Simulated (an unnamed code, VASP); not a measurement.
## GaN: VASP beside the unnamed code

Wanted: the spread between two codes on one cell, functional and k mesh. The structure shown is the end of the unnamed-code relaxation below.

Method: plane waves, with VASP 6.6.1 beside it; PBE, in the unnamed code.

## (1) The structure

It takes space group I-4m2 (No. 119, tetragonal). Conventional cell: a = 3.228 Å, b = 3.228 Å, c = 4.503 Å, α = 90.00°, β = 90.00°, γ = 90.00°. N has 4 Ga at 1.97 Å nearest. Ga has 4 N at 1.97 Å nearest. Farther neighbours and most contacts between anions are not listed.

## (2) the unnamed code: relaxation, PBE

The unnamed code runs on its PAW soft_1 files.

This run makes the geometry at which the two programs are then compared.

The input, input.yaml:

```yaml
crystal:
  lattice:
    - [0.0, 2.2744141174, 2.2516699762]
    - [2.2744141174, 0.0, 2.2516699762]
    - [2.2744141174, 2.2744141174, 0.0]
  atoms:
    - { symbol: "N", position: [0.25, 0.25, 0.25] }
    - { symbol: Ga, position: [0.0, 0.0, 0.0] }
  conventional_axes: [[-1, 1, 1], [1, -1, 1], [1, 1, -1]]
kpoints:
  mp_grid: { grid: [16, 16, 16] }
hamiltonian:
  xc: pbe
  pseudopotentials: { kind: paw, paw: { folder: soft_1 } }
scf:
  occupations: { method: fixed }
output:
  forces: true
  stress: true
  eigenvalues: true
relax:
  adjacent_minimum: "off"
  f_tol: 0.001
  max_steps: 60
  cell: { stress_tol: 0.01, fix: [c, angles] }
```

Launch:

```bash
$ dft run input.yaml --threads 4 --pin off --max-ram 10240MiB --backend cpu --events-out ev --progress --plain --runs-dir out
```

Numbers of over 12 decimals in the logs are rounded to 6 here.

Log:

```text
Engine: dft, x86_64-unknown-linux-gnu
Pseudopotentials: kind: paw
Pseudopotential: N, paw, valence charge 5, recommended cutoff 420 eV (normal), soft_1/N.paw
Pseudopotential: Ga, paw, valence charge 13, recommended cutoff 420 eV (normal), soft_1/Ga.paw
Functional definition: PBE
  parameter kappa = 0.804
  parameter beta = 0.066725
  exchange = pbe_x(kappa = kappa, mu = beta*pi^2/3)
  correlation = pbe_c(beta = beta)
Crystal: 2 atoms, lattice volume = 23.296 Å³
Basis set: ecut = 420 eV, 459 PW (Γ), exchange–correlation on 48×48×48 points (8 copies of the dense FFT grid, shifted against one another)
Bands: 13, of which v1, the nominal top of the filled ones, is band 9 counted from 1 (8 counted from 0)
Symmetry: 8 space group operations
Space group: I-4m2 (ITA 119), of the structure as read, at distance tolerance 2.9e-5 Å
k-points: 349 of 4096 (time reversal used)
Non-local potential: N, projectors of the file, l = 0: 2, l = 1: 2, l = 2: 1
Non-local potential: Ga, projectors of the file, l = 0: 2, l = 1: 2, l = 2: 3, l = 3: 1
PAW form: soft (Blöchl's): semilocal exchange-correlation on the pseudo side does not see the compensation charge
PAW one-centre angular grid: N, 110 points (default); XC on 64 Gauss nodes
PAW one-centre angular grid: Ga, 590 points (default); XC on 64 Gauss nodes
Initial density: superposition of atomic densities (chi_scale 0.1, normalization cell, long waves kept (reshape's long-wave potential 0.00 eV rms))
Initial wavefunctions: pseudopotential atomic-orbital guess
Functional: x = pbe(κ = 0.804, μ = 0.219515), c = pbe(β = 0.066725)
SCF iter   1: F=—  HF=-4168.566162 eV  |F-HF|=—  |Δ(HF+E_count)|=         —  Δρ=1.10e-1  dr2=2.44e0  ethr=3.10e-3  ⟨swp⟩=4.0  Hψ=20018  notcnv=0  defer=591
preconditioner: auto → none  [insulator: Δε(μ)=2.406 eV  Ē_g=18.972 eV  n_scr=8 (ndim 8)  ℏωp=32.6 eV  f_vac=0.000  ε∞_Penn≈4.0]
SCF iter   2: F=—  HF=-4168.042233 eV  |F-HF|=—  |Δ(HF+E_count)|=   5.24e-1  Δρ=6.10e-2  dr2=5.41e-1  ethr=3.10e-3  ⟨swp⟩=2.1  Hψ=11522  notcnv=0  defer=93
SCF iter   3: F=—  HF=-4167.917012 eV  |F-HF|=—  |Δ(HF+E_count)|=   1.25e-1  Δρ=2.02e-2  dr2=4.72e-2  ethr=3.01e-3  ⟨swp⟩=2.0  Hψ=6402  notcnv=0  defer=696
SCF iter   4: F=—  HF=-4167.914050 eV  |F-HF|=—  |Δ(HF+E_count)|=   2.96e-3  Δρ=8.04e-3  dr2=6.72e-3  ethr=2.62e-4  ⟨swp⟩=2.0  Hψ=9114  notcnv=0  defer=696
SCF iter   5: F=—  HF=-4167.911131 eV  |F-HF|=—  |Δ(HF+E_count)|=   2.92e-3  Δρ=8.37e-4  dr2=7.33e-5  ethr=3.74e-5  ⟨swp⟩=2.0  Hψ=8214  notcnv=0  defer=698
SCF iter   6: F=—  HF=-4167.911167 eV  |F-HF|=—  |Δ(HF+E_count)|=   3.62e-5  Δρ=2.38e-4  dr2=7.05e-6  ethr=4.07e-7  ⟨swp⟩=2.0  Hψ=8306  notcnv=0  defer=697
SCF iter   7: F=-4167.911166 eV  HF=-4167.911166 eV  |F-HF|=4.58e-8  |Δ(HF+E_count)|=   6.44e-7  Δρ=2.43e-5  dr2=6.64e-8  ethr=5.56e-10  ⟨swp⟩=5.0  Hψ=25658  notcnv=0
SCF 1 converged in 7 iterations: F = -4167.911166 eV  dr2 = 6.64e-8
  greatest PAW one-centre occupation: 0.995 electrons in one spin orbital (limit 2), on the Ga atom at site 1 (counted from 0), in its partial waves of l = 2
relax step   1: F+E_penalty+E_count = -4167.91116624 eV  Δ(F+E_penalty+E_count) = +0.000e0 eV  max|allowed force component| = 6.939e-18 eV/Å  Δτ_max = 0.0000 Å  P = +1.764 GPa  Ω = 23.296 Å³  fix = [c, alpha, beta, gamma]  reactions: c +2.560 GPa  (7 SCF iters, dr2 threshold 1.00e-7 eV, accepted)
[...]
relax step   2: F+E_penalty+E_count = -4167.91156268 eV  Δ(F+E_penalty+E_count) = -3.964e-4 eV  max|allowed force component| = 1.735e-17 eV/Å  Δτ_max = 0.0000 Å  P = +1.016 GPa  Ω = 23.392 Å³  energy of the carried Pulay correction = -1.731e-4 eV  fix = [c, alpha, beta, gamma]  reactions: c +1.977 GPa  (4 SCF iters, dr2 threshold 2.00e-7 eV, accepted)
[...]
relax step   3: F+E_penalty+E_count = -4167.91155724 eV  Δ(F+E_penalty+E_count) = +5.445e-6 eV  max|allowed force component| = 6.939e-18 eV/Å  Δτ_max = 0.0000 Å  P = +0.542 GPa  Ω = 23.454 Å³  energy of the carried Pulay correction = -2.849e-4 eV  fix = [c, alpha, beta, gamma]  reactions: c +1.609 GPa  (4 SCF iters, dr2 threshold 2.00e-7 eV, accepted)
[...]
relax step   4: F+E_penalty+E_count = -4167.91185561 eV  Δ(F+E_penalty+E_count) = -2.984e-4 eV  max|allowed force component| = 1.388e-17 eV/Å  Δτ_max = 0.0000 Å  P = +0.561 GPa  Ω = 23.454 Å³  fix = [c, alpha, beta, gamma]  reactions: c +1.621 GPa  stress off target by 3.12e-2 GPa on what of the cell is left free  SCF on the basis re-selected at this cell (its energy is not comparable with the rows above)  (6 SCF iters)
[...]
relax step   5: F+E_penalty+E_count = -4167.91184937 eV  Δ(F+E_penalty+E_count) = +6.242e-6 eV  max|allowed force component| = 9.541e-18 eV/Å  Δτ_max = 0.0000 Å  P = +0.533 GPa  Ω = 23.458 Å³  energy of the carried Pulay correction = -6.606e-6 eV  fix = [c, alpha, beta, gamma]  reactions: c +1.599 GPa  (3 SCF iters, dr2 threshold 2.44e-9 eV, accepted)
[...]
relax step   6: F+E_penalty+E_count = -4167.91185822 eV  Δ(F+E_penalty+E_count) = -8.849e-6 eV  max|allowed force component| = 1.388e-17 eV/Å  Δτ_max = 0.0000 Å  P = +0.533 GPa  Ω = 23.458 Å³  fix = [c, alpha, beta, gamma]  reactions: c +1.599 GPa  stress off target by 5.82e-4 GPa on what of the cell is left free  SCF on the basis re-selected at this cell (its energy is not comparable with the rows above)  (5 SCF iters)
basis re-selected at this cell: Δ(F+E_penalty+E_count) = -8.849e-6 eV, ΔP = +0.000 GPa vs the last step (what re-selecting the basis moved, of the pressure what is left beyond the Pulay correction that the steps carried, after the strain that the cell walked since its last selection, with what the two solves' SCF thresholds leave and, on support functions, any second-order correction that the steps lacked; it is no m [...]
SCF converged after 5 iterations
Free energy (F): -4167.911858 eV
Harris-Foulkes:  -4167.911858 eV  (|F-HF|=2.73e-12)
Internal energy: -4167.911858 eV  (E = F + TS)
E sigma→0 (E₀):  -4167.911858 eV
Fermi energy:    9.309762 eV
--- Per-component energies (eV) ---
  E_band       = -11.728761
  E_kinetic    = 239.827027
  E_local      = -1433.615970  (includes V_loc(G=0)·N_el)
  E_nonlocal   = -54.822141
  E_hartree    = 901.603294
  E_xc         = -122.004238
  E_vxc        = -130.516419  (∫ρ·V_xc dr)
  E_paw        = -2124.395416  (= ΣΔE_a)
  E_vpaw       = -435.808622  (= ΣTr[D̂ρ^β])
  E_aug_tail   = 0.000773  (compensation charges beyond the density's cutoff)
  E_ewald      = -1574.505188
  E_smearing   = -0.000000  (= −TS)
  E_closure    = -0.000000  (closes the sum)
  Σ components = -4167.911858   (vs F -4167.911858, Δ=0.00e0)
--- Forces (eV/Å), atoms counted from 1 ---
  atom   1  N     -0.00000000     0.00000000     0.00000000
  atom   2  Ga    -0.00000000     0.00000000     0.00000000
  max |Σ_I F_I| component: 1.94e-16 eV/Å
--- Stress (GPa, compression-positive) ---
        0.000582       0.000000      -0.000000
        0.000000       0.000582      -0.000000
       -0.000000      -0.000000       1.599170
  P = ⅓ Tr σ = 0.5334 GPa (5.334 kbar)
--- Band table (eV; the first three rows and the last of 349) ---
  k-point 0: bands = [... 5 lower, -3.9020, 9.2497, 9.2497, 9.3098, 10.8304, 19.4097, 19.4470, 19.4470]
  k-point 1: bands = [... 5 lower, -3.9026, 8.7350, 9.2068, 9.2504, 11.2737, 19.2109, 19.4955, 19.5103]
  k-point 2: bands = [... 5 lower, -3.9031, 7.7365, 9.0883, 9.1377, 12.0008, 18.7212, 19.6626, 19.6693]
  k-point 348: bands = [... 5 lower, -2.1571, 3.3448, 6.5883, 6.5883, 12.5634, 15.6496, 20.9220, 22.9282]
--- Relaxed structure (4 steps of the walk, 4 accepted, 2 SCFs on fresh bases) ---
  F+E_penalty+E_count = -4167.91185822 eV   max|allowed force component| = 1.388e-17 eV/Å   (the final SCF, on the basis selected at the relaxed cell)
  cell:  # Å, volume = 23.4576 Å³
    - [0, 2.282308, 2.2516699762]
    - [2.282308, 0, 2.2516699762]
    - [2.282308, 2.282308, 0]
  atoms:
    - { symbol: N, position: [0.25, 0.25, 0.25] }
    - { symbol: Ga, position: [0, 0, 0] }
```

Elapsed: 16 s, on 4 threads of Intel Xeon Platinum 8375C at 2.90GHz (Ice Lake), shared host; peak memory 0.52 GiB.

## (3) VASP: single point, PBE, pair 1

The same cell, functional and mesh now go to VASP, with its own data sets.

Lines of VASP's logs that name or quote its potential files are left out.

The input, INCAR:

```
SYSTEM = GaN
PREC = Accurate
ENCUT = 600
EDIFF = 1E-06
NELM = 120
ISMEAR = 0
SIGMA = 0.01
LREAL = .FALSE.
ALGO = Normal
GGA = PE
NBANDS = 15
LORBIT = 11
LWAVE = .FALSE.
LCHARG = .FALSE.
ISIF = 2
LASPH = .TRUE.
GGA_COMPAT = .FALSE.
EFERMI = MIDGAP
KPAR = 2
```

The input, POSCAR:

```
GaN
1.0
    0.0000000000      2.2823079120      2.2516699762
    2.2823079120      0.0000000000      2.2516699762
    2.2823079120      2.2823079120      0.0000000000
N Ga
1 1
Direct
    0.2500000000      0.2500000000      0.2500000000
    0.0000000000      0.0000000000      0.0000000000
```

The input, KPOINTS:

```
Automatic mesh
0
Gamma
16 16 16
0 0 0
```

Potentials, in the order of the species: N and Ga_d (PBE family, release 64).

Launch:

```bash
$ mpirun -np 2 vasp_std
```

Log:

```text
[banner, memory and clock lines left out]
running    2 mpi-ranks, on    1 nodes
 distrk:  each k-point on    1 cores,    2 groups
 distr:  one band on    1 cores,    1 groups

 POSCAR found type information on POSCAR N Ga
 POSCAR found :  2 types and       2 ions
 LDA part: xc-table for (Slater+PW92), standard interpolation
 POSCAR, INCAR and KPOINTS ok, starting setup
 FFT: planning ... GRIDC
 FFT: planning ... GRID_SOFT
 FFT: planning ... GRID
 WAVECAR not read
 entering main loop
       N       E                     dE             d eps       ncg     rms          rms(c)
DAV:   1     0.908044201266E+02    0.90804E+02   -0.10215E+04 11502   0.231E+03
DAV:   2    -0.698072529074E+01   -0.97785E+02   -0.91291E+02 11976   0.363E+02
DAV:   3    -0.140172813409E+02   -0.70366E+01   -0.69992E+01 11884   0.830E+01
DAV:   4    -0.141147849874E+02   -0.97504E-01   -0.97461E-01 13188   0.106E+01
DAV:   5    -0.141161036809E+02   -0.13187E-02   -0.13187E-02 12557   0.111E+00    0.762E+00
DAV:   6    -0.121543543267E+02    0.19617E+01   -0.52247E+00 15812   0.421E+01    0.268E+00
DAV:   7    -0.121611682688E+02   -0.68139E-02   -0.32400E-01 11597   0.719E+00    0.174E+00
DAV:   8    -0.121580077742E+02    0.31605E-02   -0.65490E-02 11744   0.364E+00    0.797E-01
DAV:   9    -0.121536013262E+02    0.44064E-02   -0.15989E-02 15880   0.299E+00    0.207E-01
DAV:  10    -0.121539642795E+02   -0.36295E-03   -0.15339E-03 12019   0.575E-01    0.952E-02
DAV:  11    -0.121538878792E+02    0.76400E-04   -0.27259E-04 15586   0.279E-01    0.941E-03
DAV:  12    -0.121538942304E+02   -0.63512E-05   -0.28347E-05 12178   0.659E-02    0.833E-03
DAV:  13    -0.121538940940E+02    0.13638E-06   -0.14494E-06 12662   0.127E-02
   1 F= -.12153894E+02 E0= -.12153894E+02  d E =0.000000E+00
```

OUTCAR, selected parts (step 3):

```text
ion  position               nearest neighbor table
   1  0.250  0.250  0.250-   2 1.97   2 1.97   2 1.97   2 1.97
   2  0.000  0.000  0.000-   1 1.97   1 1.97   1 1.97   1 1.97

  LATTYP: Found a body centered tetragonal cell.
 ALAT       =     3.2276708027
 C/A-ratio  =     1.3952290143

 Subroutine GETGRP returns: Found  8 space group operations
 (whereof  8 operations were pure point group operations)

The static configuration has the point symmetry D_2d.

 Found    349 irreducible k-points:

   k-points           NKPTS =    349   k-points in BZ     NKDIM =    349   number of bands    NBANDS=     15

   dimension x,y,z NGX =    28 NGY =   28 NGZ =   28
   dimension x,y,z NGXF=    56 NGYF=   56 NGZF=   56

   ENCUT  =  600.0 eV  44.10 Ry    6.64 a.u.   6.40  6.40  6.45*2*pi/ulx,y,z

   NELECT =      18.0000    total number of electrons

 k-points in reciprocal lattice and weights: Automatic mesh
   0.00000000  0.00000000  0.00000000       0.000
   0.06250000  0.00000000  0.00000000       0.002
   0.12500000  0.00000000  0.00000000       0.002
   0.18750000  0.00000000  0.00000000       0.002
   0.25000000  0.00000000  0.00000000       0.002
   0.31250000  0.00000000  0.00000000       0.002
   0.37500000  0.00000000  0.00000000       0.002
   0.43750000  0.00000000  0.00000000       0.002
   0.50000000  0.00000000  0.00000000       0.001
[...]
-0.31250000  0.18750000  0.50000000       0.001
  -0.25000000  0.25000000  0.50000000       0.000

 average (electrostatic) potential at core
       1 -62.3332       2 -63.7917

 E-fermi :   5.8198

 k-point     1 :       0.0000    0.0000    0.0000
  band No.  band energies     occupation
    ...
      5      -8.1122      2.00000
      6      -8.1122      2.00000
      7       4.9970      2.00000
      8       4.9970      2.00000
      9       5.0573      2.00000
     10       6.5823      0.00000
     11      15.1407      0.00000
     12      15.1791      0.00000
     13      15.1791      0.00000
     14      22.2916      0.00000
    ...

 k-point     2 :       0.0625    0.0000    0.0000
  band No.  band energies     occupation
    ...
      5      -8.1128      2.00000
      6      -8.1126      2.00000
      7       4.4830      2.00000
      8       4.9542      2.00000
      9       4.9979      2.00000
     10       7.0249      0.00000
     11      14.9444      0.00000
     12      15.2271      0.00000
     13      15.2426      0.00000
     14      22.5020      0.00000
    ...

 k-point     3 :       0.1250    0.0000    0.0000
  band No.  band energies     occupation
    ...
      5      -8.1140      2.00000
      6      -8.1131      2.00000
      7       3.4846      2.00000
      8       4.8355      2.00000
      9       4.8852      2.00000
     10       7.7516      0.00000
     11      14.4586      0.00000
     12      15.3956      0.00000
     13      15.4016      0.00000
     14      21.9837      0.00000
    ...

  Total       -0.0140231     -0.0140231      0.2207303      0.0000000      0.0000000     -0.0000000
  in kB       -0.9577937     -0.9577937     15.0761133      0.0000000      0.0000000     -0.0000000
  external PRESSURE =       4.3868420 kB  Pullay stress =       0.0000000 kB

  energy-cutoff  :      600.00
  volume of cell :       23.46
      direct lattice vectors                 reciprocal lattice vectors
     0.000000000  2.282307912  2.251669976    -0.219076487  0.219076487  0.222057409
     2.282307912  0.000000000  2.251669976     0.219076487 -0.219076487  0.222057409
     2.282307912  2.282307912  0.000000000     0.219076487  0.219076487 -0.222057409

 POSITION                                       TOTAL-FORCE (eV/Angst)
 -----------------------------------------------------------------------------------
      1.14115      1.14115      1.12583        -0.000000     -0.000000     -0.000000
      0.00000      0.00000      0.00000         0.000000      0.000000      0.000000
 -----------------------------------------------------------------------------------
    total drift:                                0.000000      0.000000     -0.000000

  FREE ENERGIE OF THE ION-ELECTRON SYSTEM (eV)
  ---------------------------------------------------
  free  energy   TOTEN  =       -12.1538940940 eV

  energy  without entropy=      -12.1538940940  energy(sigma->0) =      -12.15389409

 total charge
# of ion       s       p       d       tot
------------------------------------------
    1        1.223   2.490   0.000   3.713
    2        0.786   0.869  10.163  11.817
--------------------------------------------------
tot          2.009   3.359  10.163  15.530

[... 3 further parts left out ...]
```

The run ends at a pressure of 0.44 GPa.

## (4) Side by side

Known differences besides the potentials themselves: fixed occupations in the unnamed code, narrow Gaussian smearing in VASP; the cutoff is 420 eV in the unnamed code and 600 eV in VASP; the unnamed code's pressure holds a Pulay correction, VASP's none. Total energies have different zeros and are not compared.

The two programs side by side:

```tsv
quantity	unnamed code	VASP	difference
pressure (GPa)	0.53	0.44	+0.09
gap on the k mesh (eV)	1.521	1.525	-0.004
```

A gap on the mesh is an upper bound, since the band edges may lie between its points.

## (5) the unnamed code: relaxation, PBE

This run makes the geometry at which the two programs are then compared. The cell compared in this pair holds 23.39 Å³, against 23.46 Å³ for the pair before.

The structure compared here is the end of the unnamed-code relaxation.

input.yaml: that of step 2 with these lines changed.

```diff
@@ -2,5 +2,5 @@
   lattice:
-    - [0.0, 2.2744141174, 2.2516699762]
-    - [2.2744141174, 0.0, 2.2516699762]
-    - [2.2744141174, 2.2744141174, 0.0]
+    - [0.0, 2.282307912, 2.228925835]
+    - [2.282307912, 0.0, 2.228925835]
+    - [2.282307912, 2.282307912, 0.0]
   atoms:
```

Launch:

```bash
$ dft run input.yaml --threads 4 --pin off --max-ram 10240MiB --backend cpu --events-out ev --progress --plain --runs-dir out
```

Log:

```text
[...]
Crystal: 2 atoms, lattice volume = 23.221 Å³
Basis set: ecut = 420 eV, 459 PW (Γ), exchange–correlation on 48×48×48 points (8 copies of the dense FFT grid, shifted against one another)
Bands: 13, of which v1, the nominal top of the filled ones, is band 9 counted from 1 (8 counted from 0)
Symmetry: 8 space group operations
[...]
k-points: 349 of 4096 (time reversal used)
[...]
k-point 348: bands = [... 5 lower, -2.0652, 3.4769, 6.5577, 6.5577, 12.5589, 15.5693, 21.1120, 22.9573]
--- Relaxed structure (4 steps of the walk, 4 accepted, 2 SCFs on fresh bases) ---
[...]
cell:  # Å, volume = 23.3853 Å³
    - [0, 2.290387, 2.228925835]
    - [2.290387, 0, 2.228925835]
    - [2.290387, 2.290387, 0]
  atoms:
    - { symbol: N, position: [0.250000, 0.250000, 0.250000] }
    - { symbol: Ga, position: [0, 0, 0] }
[key lines of the parts left out:]
SCF converged after 5 iterations
Free energy (F): -4167.908351 eV
Fermi energy:    9.394104 eV
P = ⅓ Tr σ = 1.0376 GPa (10.376 kbar)
```

Wall time 16 s (4 threads of Intel Xeon Platinum 8375C at 2.90GHz (Ice Lake), shared host); peak memory 0.51 GiB.

## (6) VASP: single point, PBE, pair 2

The same cell, functional and mesh now go to VASP, with its own data sets.

INCAR is that of step 3.

The input, POSCAR:

```
GaN
1.0
    0.0000000000      2.2903871843      2.2289258350
    2.2903871843      0.0000000000      2.2289258350
    2.2903871843      2.2903871843      0.0000000000
N Ga
1 1
Direct
    0.2500000000      0.2500000000      0.2500000000
    0.0000000000      0.0000000000      0.0000000000
```

KPOINTS is that of step 3.

Launch:

```bash
$ mpirun -np 2 vasp_std
```

Log:

```text
[... set-up lines as in an earlier step ...]
 entering main loop
       N       E                     dE             d eps       ncg     rms          rms(c)
DAV:   1     0.901344426746E+02    0.90134E+02   -0.10303E+04 11561   0.232E+03
DAV:   2    -0.714608001771E+01   -0.97281E+02   -0.90341E+02 12046   0.364E+02
DAV:   3    -0.140236235291E+02   -0.68775E+01   -0.68433E+01 11744   0.825E+01
DAV:   4    -0.141159699825E+02   -0.92346E-01   -0.92322E-01 13404   0.104E+01
[...]
DAV:  11    -0.121503237179E+02    0.75997E-04   -0.27414E-04 15572   0.278E-01    0.991E-03
DAV:  12    -0.121503300849E+02   -0.63670E-05   -0.28435E-05 12182   0.668E-02    0.855E-03
DAV:  13    -0.121503299457E+02    0.13916E-06   -0.14897E-06 12641   0.130E-02
   1 F= -.12150330E+02 E0= -.12150330E+02  d E =0.000000E+00
```

Hardware: 2 MPI ranks of Intel Xeon Platinum 8488C (Sapphire Rapids), shared host.

(Continued in part 2 of 2.)

[Lines on the potential files, build, host, timing and source positions are cut from VASP's logs without a mark.]

[Logs are printed without paths, hosts, clocks, repeated set-up lines and the standing remarks that a program may print on its own settings, such as how far it seeks lower states.]

[Hosts, paths, dates, database ids (printed as entryN), source tags and the programs' standing remarks are cut or masked in the printed files.]

[VASP runs that did not converge can be left out without a line of their own.]
